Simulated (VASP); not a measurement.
# HfMg3 (Pmm2) in VASP: further runs

The runs below take HfMg3 through single point, relaxation of cell and atoms, with PBEsol, PBEsol+D3.

Program: VASP 6.6.1. These are calculated values, not measurements. Logs are shortened: lines on timing, memory, paths and dates and some standing lists are left out, and cuts for length are marked.

**1. The crystal as given**

Symmetry: Pmm2, No. 25, orthorhombic system. The conventional cell has a = 3.026 Å, b = 5.089 Å, c = 5.794 Å, α = 90.00°, β = 90.00°, γ = 90.00°. Hf (site symmetry mm2) has 2 Hf at 3.03 Å and 10 Mg at 3.12 to 3.28 Å as nearest neighbours. Around Mg (site symmetry mm2) lie 10 Mg at 3.03 to 3.35 Å and 2 Hf at 3.12 Å. Mg (site symmetry mm2) has 8 Mg at 3.03 to 3.35 Å and 4 Hf at 3.13 Å as nearest neighbours. Around Mg (site symmetry mm2) lie 8 Mg at 3.03 to 3.17 Å and 4 Hf at 3.26 to 3.28 Å.

The cell comes from a database or a generator and needn't be the stable form of this composition.

**2. Single point, PBEsol**

Contents of INCAR:

```
PREC = Accurate
ENCUT = 520
EDIFF = 1E-6
ISMEAR = 0
SIGMA = 0.1
LREAL = F
LASPH = T
NELM = 80
ALGO = Normal
ISIF = 2
LWAVE = F
LCHARG = F
GGA = PS
```

Contents of KPOINTS:

```
regular mesh
0
Gamma
  9 5 5
```

Contents of POSCAR:

```
HfMg3
1.0
    3.0257340000      0.0000000000      0.0000000000
    0.0000000000      5.0893230000      0.0000000000
    0.0000000000      0.0000000000      5.7935080000
Hf Mg
1 3
Cartesian
    1.5128670000      0.0000000000      0.9262776461
    1.5128670000      2.5446615000      4.9197485040
    0.0000000000      2.5446615000      1.9283691378
    0.0000000000      0.0000000000      3.8126207122
```

Potentials or basis: VASP PAW PBE potentials, release 54 (Hf_pv, Mg).

Launch:

```sh
$ cat potpaw_PBE.54/Hf_pv/POTCAR potpaw_PBE.54/Mg/POTCAR > POTCAR
$ mpirun -np 1 vasp_std > vasp.out
```

OUTCAR:

```text
PREC = Accurate
   ENCUT = 520
   EDIFF = 1E-6
   ISMEAR = 0
   LREAL = F
   LASPH = T
   NELM = 80
   ISIF = 2
   GGA = PS

 ion  position               nearest neighbor table
   1  0.500  0.000  0.160-   2 3.12   2 3.12   3 3.13   3 3.13   3 3.13   3 3.13   4 3.26   4 3.26
                             4 3.28   4 3.28
   2  0.500  0.500  0.849-   1 3.12   1 3.12   4 3.16   4 3.16   4 3.16   4 3.16   3 3.18   3 3.18
                             3 3.35   3 3.35
   3  0.000  0.500  0.333-   1 3.13   1 3.13   1 3.13   1 3.13   4 3.17   4 3.17   2 3.18   2 3.18
                             2 3.35   2 3.35
   4  0.000  0.000  0.658-   2 3.16   2 3.16   2 3.16   2 3.16   3 3.17   3 3.17   1 3.26   1 3.26
                             1 3.28   1 3.28

  LATTYP: Found a simple orthorhombic cell.
 ALAT       =     3.0257340000
 B/A-ratio  =     1.6820126951
 C/A-ratio  =     1.9147446537

  Lattice vectors:

 A1 = (   3.0257340000,   0.0000000000,   0.0000000000)
 A2 = (   0.0000000000,   5.0893230000,   0.0000000000)
 A3 = (   0.0000000000,   0.0000000000,   5.7935080000)

Analysis of symmetry for initial positions (statically):
=====================================================================
 Subroutine PRICEL returns:
 Original cell was already a primitive cell.

 Routine SETGRP: Setting up the symmetry group for a
 simple orthorhombic supercell.

 Subroutine GETGRP returns: Found  4 space group operations
 (whereof  4 operations were pure point group operations)
 out of a pool of  8 trial point group operations.

The static configuration has the point symmetry C_2v.

Analysis of symmetry for dynamics (positions and initial velocities):
=====================================================================
 Subroutine PRICEL returns:
 Original cell was already a primitive cell.

 Routine SETGRP: Setting up the symmetry group for a
 simple orthorhombic supercell.

 Subroutine GETGRP returns: Found  4 space group operations
 (whereof  4 operations were pure point group operations)
 out of a pool of  8 trial point group operations.

The dynamic configuration has the point symmetry C_2v.

 Subroutine INISYM returns: Found  4 space group operations
 (whereof  4 operations are pure point group operations),
 and found     1 'primitive' translations

----------------------------------------------------------------------------------------

                                     Primitive cell

  volume of cell :      89.2139

  direct lattice vectors                    reciprocal lattice vectors
     3.025734000  0.000000000  0.000000000     0.330498319  0.000000000  0.000000000
     0.000000000  5.089323000  0.000000000     0.000000000  0.196489789  0.000000000
[... 103 lines left out ...]
   EFERMI =   0.00;   METHOD = LEGACY
   ISMEAR =     0;   SIGMA  =   0.10  broadening in eV -4-tet -1-fermi 0-gaus
   EFERMI_NEDOS =   21; number of points for ismear=-14 and -15
   IALGO  =     38    algorithm
   IMIX   =      4    mixing-type and parameters
     AMIX     =   0.40;   BMIX     =  1.00
     AMIX_MAG =   1.60;   BMIX_MAG =  1.00
  volume/ion in A,a.u.               =      22.30       150.51
  Fermi-wavevector in a.u.,A,eV,Ry     =   0.923218  1.744628 11.596662  0.852331
  Thomas-Fermi vector in A             =   2.048830
   LORBIT       =      0    0 simple, 1 ext, 2 COOP (PROOUT), +10 PAW based schemes
   GGA     = PS    functional components
   LHFCALC =     F    Hartree Fock is set to
   AEXX    =    0.0000 exact exchange contribution
   IVDW    =     0    specifies the selected vdW correction
   LEPSILON=     F    determine dielectric tensor
   LRPA    =     F    only Hartree local field effects (RPA)
 non-spin polarized calculation
 Gauss-broadening in eV      SIGMA  =   0.10
  energy-cutoff  :      520.00
  volume of cell :       89.21
 maximum number of plane-waves:      2417
 NGX is ok and might be reduce to    24
   NGX = 11   NGY = 19   NGZ = 21

 number of electron      16.0000001 magnetization

 Free energy of the ion-electron system (eV)
  ---------------------------------------------------
  ext. energy  EPLUGINS =         0.00000000
  ---------------------------------------------------
  free energy    TOTEN  =       -14.93573782 eV

  energy without entropy =      -14.91636457  energy(sigma->0) =      -14.92605120

 E-fermi :   3.0627     XC(G=0):  -9.3448

 val. band max:        3.0544924072   @ k =   0.1111   0.4000   0.2000
 cond. band min:       3.0685367702   @ k =   0.3333   0.2000   0.4000
 fundamental gap:      0.0140443630
 Fermi energy:         3.0626688520

 k-point     1 :       0.0000    0.0000    0.0000
  band No.  band energies     occupation
      1     -27.8507      2.00000
      2     -27.7704      2.00000
      3     -27.2829      2.00000
      4      -3.9050      2.00000
      5      -0.0555      2.00000
      6       0.9903      2.00000
      7       1.1297      2.00000
      8       2.0069      2.00000
      9       2.7961      1.99984
     10       3.3271      0.00018
     11       6.3660      0.00000
     12       6.8086      0.00000
[... 331 lines left out ...]
 k-point    24 :       0.3333    0.2000    0.2000
  band No.  band energies     occupation
      1     -27.7990      2.00000
      2     -27.7587      2.00000
      3     -27.7181      2.00000
      4      -1.5589      2.00000
      5       0.7293      2.00000
      6       1.4768      2.00000
      7       2.5844      2.00000
      8       2.8007      1.99979
      9       3.3441      0.00007
     10       4.0187      0.00000
     11       4.8980      0.00000
     12       5.7074      0.00000

 [... further k-points ...]
[... 5 lines left out ...]
  --------------------------------------------------------------------------------------
  -------------------------------------------------------------------------------------
  Total       -1.0949363     -0.7118653     -0.4814559      0.0000000      0.0000000      0.0000000
  in kB      -19.6637823    -12.7842737     -8.6463875      0.0000000      0.0000000      0.0000000
  external PRESSURE =     -13.6981478 kB  Pullay stress =       0.0000000 kB

 VOLUME and BASIS-vectors are now :
 -----------------------------------------------------------------------------
  energy-cutoff  :      520.00
  volume of cell :       89.21
      direct lattice vectors                 reciprocal lattice vectors
     3.025734000  0.000000000  0.000000000     0.330498319  0.000000000  0.000000000
     0.000000000  5.089323000  0.000000000     0.000000000  0.196489789  0.000000000
     0.000000000  0.000000000  5.793508000     0.000000000  0.000000000  0.172606994

 POSITION                                       TOTAL-FORCE (eV/Angst)
 -----------------------------------------------------------------------------------
      1.51287      0.00000      0.92628         0.000000      0.000000     -0.056448
      1.51287      2.54466      4.91975         0.000000      0.000000      0.067873
      0.00000      2.54466      1.92837         0.000000      0.000000      0.071392
      0.00000      0.00000      3.81262         0.000000      0.000000     -0.082818
 -----------------------------------------------------------------------------------
    total drift:                                0.000000      0.000000     -0.000148

  FREE ENERGIE OF THE ION-ELECTRON SYSTEM (eV)
  ---------------------------------------------------
  free  energy   TOTEN  =       -14.9357378249 eV

  energy  without entropy=      -14.9163645745  energy(sigma->0) =      -14.92605120
```

OSZICAR:

```text
N       E                     dE             d eps       ncg     rms          rms(c)
DAV:   1     0.154759169990E+02    0.15476E+02   -0.72961E+03  1192   0.108E+03
DAV:   2    -0.139398470728E+02   -0.29416E+02   -0.27786E+02  1296   0.159E+02
DAV:   3    -0.154310744398E+02   -0.14912E+01   -0.14237E+01  1456   0.233E+01
DAV:   4    -0.154694670222E+02   -0.38393E-01   -0.38250E-01  1380   0.378E+00
DAV:   5    -0.154706210786E+02   -0.11541E-02   -0.11535E-02  1512   0.550E-01    0.368E+01
DAV:   6    -0.150676685422E+02    0.40295E+00   -0.48197E-01  1276   0.436E+00    0.212E+01
DAV:   7    -0.149444167042E+02    0.12325E+00   -0.43801E-01  1240   0.434E+00    0.195E+00
DAV:   8    -0.149375812160E+02    0.68355E-02   -0.41860E-02  1340   0.127E+00    0.107E+00
DAV:   9    -0.149358018905E+02    0.17793E-02   -0.78848E-03  1364   0.557E-01    0.113E-01
DAV:  10    -0.149357487332E+02    0.53157E-04   -0.34213E-04  1328   0.134E-01    0.404E-02
DAV:  11    -0.149357395297E+02    0.92035E-05   -0.25372E-05  1644   0.325E-02    0.248E-02
DAV:  12    -0.149357379148E+02    0.16149E-05   -0.35190E-06  1348   0.997E-03    0.620E-03
DAV:  13    -0.149357378249E+02    0.89852E-07   -0.37704E-07   716   0.395E-03
   1 F= -.14935738E+02 E0= -.14926051E+02  d E =-.193733E-01
```

Wall time 40 s (1 thread of Intel Xeon Platinum 8259CL at 2.50GHz (Skylake/Cascade Lake), shared host); peak memory 0.23 GiB.

What came out:

* Free energy: -14.9357 eV
* Pressure: -1.4 GPa
* Largest force: 0.083 eV/Å
* Band gap on the k mesh: none (metal or under the smearing width)

Forces in eV/Å, atoms in the order of the input:
```
Hf   0.000  0.000 -0.056
Mg   0.000  0.000  0.068
Mg   0.000  0.000  0.071
Mg   0.000  0.000 -0.083
```

Stress tensor (GPa, compression positive):
```
-1.97  0.00  0.00
 0.00 -1.28  0.00
 0.00  0.00 -0.86
```

Caveat: the PAW data sets were made with another functional, which shifts forces and pressure a little. The run has no spin-orbit coupling, so splittings on Hf are missing.

**3. Single point, PBEsol**

Contents of run.py:

```python
from ase import Atoms
from ase.calculators.vasp import Vasp
from ase.dft.bandgap import bandgap

atoms = Atoms(
    ['Hf', 'Mg', 'Mg', 'Mg'],
    cell=[[3.025734, 0.0, 0.0], [0.0, 5.089323, 0.0], [0.0, 0.0, 5.793508]],
    scaled_positions=[[0.5, 0.0, 0.159882], [0.5, 0.5, 0.849183], [0.0, 0.5, 0.33285], [0.0, 0.0, 0.658085]],
    pbc=True,
)
calc = Vasp(
    directory='calc',
    xc='pbesol',
    pp='PBE',
    setups='recommended',
    pp_version='54',
    prec='Accurate',
    encut=520,
    ediff=1e-06,
    ismear=0,
    sigma=0.1,
    lreal=False,
    lasph=True,
    nelm=100,
    algo='Normal',
    isif=2,
    lwave=False,
    lcharg=False,
    kpts=[9, 5, 5],
    gamma=True,
    nbands=16,
)
atoms.calc = calc

print('energy (eV):', atoms.get_potential_energy())
print('free energy (eV):', atoms.get_potential_energy(force_consistent=True))
print('forces (eV/A):')
print(atoms.get_forces())
print('stress (eV/A^3, Voigt):', atoms.get_stress())
print('Fermi level (eV):', calc.get_fermi_level())
gap, top, bottom = bandgap(calc)
print('band gap (eV):', gap, 'from (spin, k, band)', top, 'to', bottom)
```

Potentials or basis: VASP PAW PBE potentials, release 54 (Hf_pv, Mg).

Launch:

```sh
$ python run.py
```

Standard output:

```text
energy (eV): -14.92605074
free energy (eV): -14.93573782
forces (eV/A):
[[ 0.          0.         -0.0564597 ]
 [ 0.          0.          0.06785193]
 [ 0.          0.          0.07141533]
 [ 0.          0.         -0.08280756]]
stress (eV/A^3, Voigt): [ 0.01226812  0.00798061  0.00540155 -0.         -0.         -0.        ]
Fermi level (eV): 3.06267998
band gap (eV): 0.0 from (spin, k, band) (None, None, None) to (None, None, None)
```

OUTCAR:

```text
ENCUT = 520.000000
   EDIFF = 1.00e-06
   GGA = PS
   PREC = Accurate
   ISIF = 2
   ISMEAR = 0
   NELM = 100
   LASPH = .TRUE.
   LREAL = .FALSE.

 ion  position               nearest neighbor table
   1  0.500  0.000  0.160-   2 3.12   2 3.12   3 3.13   3 3.13   3 3.13   3 3.13   4 3.26   4 3.26
                             4 3.28   4 3.28
   2  0.500  0.500  0.849-   1 3.12   1 3.12   4 3.16   4 3.16   4 3.16   4 3.16   3 3.18   3 3.18
                             3 3.35   3 3.35
[... 672 lines left out ...]
 -----------------------------------------------------------------------------
  energy-cutoff  :      520.00
  volume of cell :       89.21
      direct lattice vectors                 reciprocal lattice vectors
     3.025734000  0.000000000  0.000000000     0.330498319  0.000000000  0.000000000
     0.000000000  5.089323000  0.000000000     0.000000000  0.196489789  0.000000000
     0.000000000  0.000000000  5.793508000     0.000000000  0.000000000  0.172606994

 POSITION                                       TOTAL-FORCE (eV/Angst)
 -----------------------------------------------------------------------------------
      1.51287      0.00000      0.92628         0.000000      0.000000     -0.056460
      1.51287      2.54466      4.91975         0.000000      0.000000      0.067852
      0.00000      2.54466      1.92837         0.000000      0.000000      0.071415
      0.00000      0.00000      3.81262         0.000000      0.000000     -0.082808
 -----------------------------------------------------------------------------------
    total drift:                                0.000000      0.000000     -0.000144

  FREE ENERGIE OF THE ION-ELECTRON SYSTEM (eV)
  ---------------------------------------------------
  free  energy   TOTEN  =       -14.9357378182 eV

  energy  without entropy=      -14.9163636543  energy(sigma->0) =      -14.92605074
```

INCAR:

```text
ENCUT = 520.000000
SIGMA = 0.100000
EDIFF = 1.00e-06
ALGO = Normal
GGA = PS
PREC = Accurate
ISIF = 2
ISMEAR = 0
NBANDS = 16
NELM = 100
LASPH = .TRUE.
LCHARG = .FALSE.
LWAVE = .FALSE.
LREAL = .FALSE.
```

Run time: 54 s. Hardware: 1 thread of Intel Xeon Platinum 8259CL at 2.50GHz (Skylake/Cascade Lake), shared host; peak memory 0.24 GiB.

What came out:

| Property | Result |
| --- | --- |
| Free energy | -14.9357 eV |
| Pressure | -1.4 GPa |
| Largest force | 0.083 eV/Å |
| Band gap on the k mesh | none (metal or under the smearing width) |

Forces on the atoms (eV/Å):
```
Hf   0.000  0.000 -0.056
Mg   0.000  0.000  0.068
Mg   0.000  0.000  0.071
Mg   0.000  0.000 -0.083
```

Caveat: the PAW data sets were made with another functional, which shifts forces and pressure a little. The run has no spin-orbit coupling, so splittings on Hf are missing.

**4. Relaxation of cell and atoms, PBEsol+D3**

Contents of run.py:

```python
from ase.calculators.vasp import Vasp
from ase.filters import UnitCellFilter
from ase.optimize import LBFGS
from ase.spacegroup import crystal

atoms = crystal(
    ['Hf', 'Mg', 'Mg', 'Mg'],
    basis=[[0.5, 0.0, 0.159882], [0.5, 0.5, 0.849183], [0.0, 0.5, 0.33285], [0.0, 0.0, 0.658085]],
    spacegroup=25,
    setting=1,
    cellpar=[3.025734, 5.089323, 5.793508, 90.0, 90.0, 90.0],
    primitive_cell=True,
)
calc = Vasp(
    directory='calc',
    xc='pbesol',
    pp='PBE',
    setups='recommended',
    prec='Accurate',
    encut=600,
    ediff=1e-06,
    ismear=1,
    sigma=0.2,
    lreal=False,
    lasph=True,
    nelm=60,
    algo='Fast',
    isif=2,
    lwave=False,
    lcharg=False,
    ivdw=11,
    kpts=[9, 5, 5],
    gamma=False,
)
atoms.calc = calc
opt = LBFGS(UnitCellFilter(atoms), trajectory='relax.traj')
converged = opt.run(fmax=0.01, steps=40)
print('converged:', converged)

print('energy (eV):', atoms.get_potential_energy())
print('free energy (eV):', atoms.get_potential_energy(force_consistent=True))
print('forces (eV/A):')
print(atoms.get_forces())
print('stress (eV/A^3, Voigt):', atoms.get_stress())
print('Fermi level (eV):', calc.get_fermi_level())
print('cell (A, degrees):', atoms.cell.cellpar())
print('volume (A^3):', atoms.get_volume())
print('scaled positions:')
print(atoms.get_scaled_positions())
```

Potentials or basis: VASP PAW PBE potentials, release 64 (Hf_pv, Mg).

Launch:

```sh
$ python run.py
```

Standard output:

```text
Step     Time          Energy          fmax
LBFGS:    0 --:--:--      -15.722826        0.477181
LBFGS:    1 --:--:--      -15.729768        0.451782
LBFGS:    2 --:--:--      -15.774125        0.150023
LBFGS:    3 --:--:--      -15.775306        0.134923
LBFGS:    4 --:--:--      -15.776390        0.118217
LBFGS:    5 --:--:--      -15.780534        0.120357
LBFGS:    6 --:--:--      -15.783059        0.084895
LBFGS:    7 --:--:--      -15.784026        0.078126
LBFGS:    8 --:--:--      -15.784349        0.068602
LBFGS:    9 --:--:--      -15.784625        0.058122
LBFGS:   10 --:--:--      -15.785071        0.055130
LBFGS:   11 --:--:--      -15.785564        0.033846
LBFGS:   12 --:--:--      -15.785790        0.014216
LBFGS:   13 --:--:--      -15.785831        0.005744
converged: True
energy (eV): -15.78877147
free energy (eV): -15.78583118
forces (eV/A):
[[ 0.          0.         -0.0013478 ]
 [ 0.          0.         -0.00059074]
 [ 0.          0.          0.00437894]
 [ 0.          0.         -0.0024404 ]]
stress (eV/A^3, Voigt): [-2.62751787e-04  3.72661785e-05 -1.31957237e-05 -0.00000000e+00
 -0.00000000e+00 -0.00000000e+00]
Fermi level (eV): 3.41779737
cell (A, degrees): [ 2.91086334  4.99898016  5.78070388 90.         90.         90.        ]
volume (A^3): 84.11703423476968
scaled positions:
[[0.5        0.         0.15275669]
 [0.5        0.5        0.85413948]
 [0.         0.5        0.34391709]
 [0.         0.         0.64918674]]
```

OUTCAR:

```text
ENCUT = 600.000000
   EDIFF = 1.00e-06
   GGA = PS
   PREC = Accurate
   ISIF = 2
   ISMEAR = 1
   NELM = 60
[... 602 lines left out ...]
      1.45543      2.49949      4.93753         0.000000      0.000000     -0.000591
      0.00000      2.49949      1.98808         0.000000      0.000000      0.004379
      0.00000      0.00000      3.75276         0.000000      0.000000     -0.002440
 -----------------------------------------------------------------------------------
    total drift:                                0.000000      0.000000      0.000073

  FREE ENERGIE OF THE ION-ELECTRON SYSTEM (eV)
  ---------------------------------------------------
  free  energy   TOTEN  =       -15.7858311756 eV

  energy  without entropy=      -15.7946520295  energy(sigma->0) =      -15.78877146
```

INCAR:

```text
ENCUT = 600.000000
SIGMA = 0.200000
EDIFF = 1.00e-06
ALGO = Fast
GGA = PS
PREC = Accurate
ISIF = 2
ISMEAR = 1
NELM = 60
IVDW = 11
LASPH = .TRUE.
LCHARG = .FALSE.
LWAVE = .FALSE.
LREAL = .FALSE.
```

Run time: 13 min. Hardware: 1 thread of Intel Xeon Platinum 8259CL at 2.50GHz (Skylake/Cascade Lake), shared host; peak memory 0.25 GiB.

What came out:

| Item | Value |
| --- | --- |
| Free energy | -15.7858 eV |
| Relaxed volume | 21.03 Å³/atom |
| Relaxed cell | a = 2.911 Å, b = 4.999 Å, c = 5.781 Å, α = 90.00°, β = 90.00°, γ = 90.00° |
| Space group after relaxing (to 0.05 Å) | Pmm2 (No. 25) |
| Energy gained by relaxing | 16.7 meV/atom |
| Ionic steps | 14 |
| Pressure after relaxing | 0.0 GPa |
| Largest force after relaxing | 0.004 eV/Å |
| Dispersion energy per atom | -0.212 eV |

Forces in eV/Å, atoms in the order of the input:
```
Hf   0.000  0.000 -0.001
Mg   0.000  0.000 -0.001
Mg   0.000  0.000  0.004
Mg   0.000  0.000 -0.002
```

Step by step:
```
step  energy change (eV)  largest force (eV/Å)  pressure (GPa)  volume (Å³)
   1              0.0000                0.0921           -2.85        89.21
   2             -0.0070                0.0897           -2.66        88.84
   3             -0.0524                0.1526            0.54        83.53
   4             -0.0536                0.1370            0.17        84.04
   5             -0.0548                0.1199            0.02        84.24
   6             -0.0597                0.0447           -0.34        84.65
   7             -0.0631                0.0733           -0.32        84.53
   8             -0.0645                0.0787           -0.08        84.14
   9             -0.0649                0.0691            0.08        83.92
  10             -0.0652                0.0556            0.18        83.79
  11             -0.0657                0.0332            0.25        83.72
  12             -0.0663                0.0071            0.21        83.82
  13             -0.0666                0.0080            0.08        84.02
  14             -0.0666                0.0044            0.01        84.12
```

Final structure:
```
Hf Mg
1.0
     2.91086    0.00000    0.00000
     0.00000    4.99898    0.00000
     0.00000    0.00000    5.78070
Hf Mg
1 3
Direct
  0.50000 0.00000 0.15276
  0.50000 0.50000 0.85414
  0.00000 0.50000 0.34392
  0.00000 0.00000 0.64919
```

Caveat: the PAW data sets were made with another functional, which shifts forces and pressure a little; pairwise dispersion overbinds metals, which lowers pressure and volume.
